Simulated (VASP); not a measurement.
Ba2CuTeO6: single point with PBEsol

The system is Ba2CuTeO6.

```xyz
10
Lattice="0.0000 5.5885 0.0000 5.5885 0.0000 0.0000 2.7943 2.7943 -4.2773" Properties=species:S:1:pos:R:3 pbc="T T T"
Cu    0.0000    0.0000    0.0000
O     1.4007    1.3982    0.0000
O     4.1903    1.4007    0.0000
O     4.1878    4.1903    0.0000
O     1.3982    4.1878    0.0000
O     2.7943    2.7943   -1.9309
O     5.5885    5.5885   -2.3464
Te    2.7943    2.7943    0.0000
Ba    2.7943    5.5885   -2.1387
Ba    5.5885    2.7943   -2.1387
```

```
Program                : VASP 6.6.1
Task                   : single point
Functional             : PBEsol
Potentials or basis    : VASP PAW PBE potentials, release 64 (Cu, O, Te, Ba_sv)
Cutoff                 : 520 eV
k mesh                 : 4 × 4 × 4
Occupations            : methfessel-paxton, width 0.168 eV
Spin                   : no spin polarisation
Dipole correction      : no
Further INCAR settings : ALGO = Normal; EDIFF = 1e-06; NBANDS = 48
```

- Pressure: 1.5 GPa
- Largest force: 0.041 eV/Å
- Band gap on the k mesh: zero (an odd number of electrons rules out a gap without spin polarisation)

Forces on the atoms (eV/Å):
```
Cu   0.000  0.000  0.000
O    0.014  0.015  0.000
O   -0.015  0.014  0.000
O   -0.014 -0.015  0.000
O    0.015 -0.014  0.000
O    0.000  0.000 -0.041
O    0.000  0.000  0.041
Te   0.000  0.000  0.000
Ba   0.000  0.000  0.000
Ba   0.000  0.000  0.000
```

Stress tensor (GPa, compression positive):
```
1.55 0.00 0.00
0.00 1.55 0.00
0.00 0.00 1.29
```

Levels at points of the mesh, in eV from the Fermi level:
```tsv
k point	band 33	band 34	band 35	band 36	band 37	band 38	band 39	band 40
(0.00, 0.00, 0.00)	-0.52	-0.52	-0.37	-0.22	0.68	0.96	4.08	4.76
(0.50, 0.00, 0.00)	-0.97	-0.89	-0.89	-0.44	-0.01	2.90	5.06	6.18
(0.50, 0.50, 0.00)	-1.61	-0.61	-0.54	-0.50	0.12	4.19	6.44	6.64
(0.00, 0.00, 0.50)	-1.48	-0.58	-0.58	-0.42	0.68	3.49	5.71	6.58
```

Run time: 2.7 min on 1 thread of Intel(R) Xeon(R) Platinum 8488C (Sapphire Rapids), on a shared host, peak memory 0.32 GiB.

Caveat: the PAW data sets were made with another functional, which shifts forces and pressure a little; spin-orbit coupling is left out, which moves the levels of the heavy elements; an odd number of electrons without spin polarisation forces a metal; a magnetic or distorted state may lie lower; semilocal functionals often make such compounds metallic where correlation or magnetic order opens a gap, which also shifts bond lengths. With open d or f shells a metallic result of PBEsol can be an artefact of self-interaction; +U or a hybrid may open a gap.
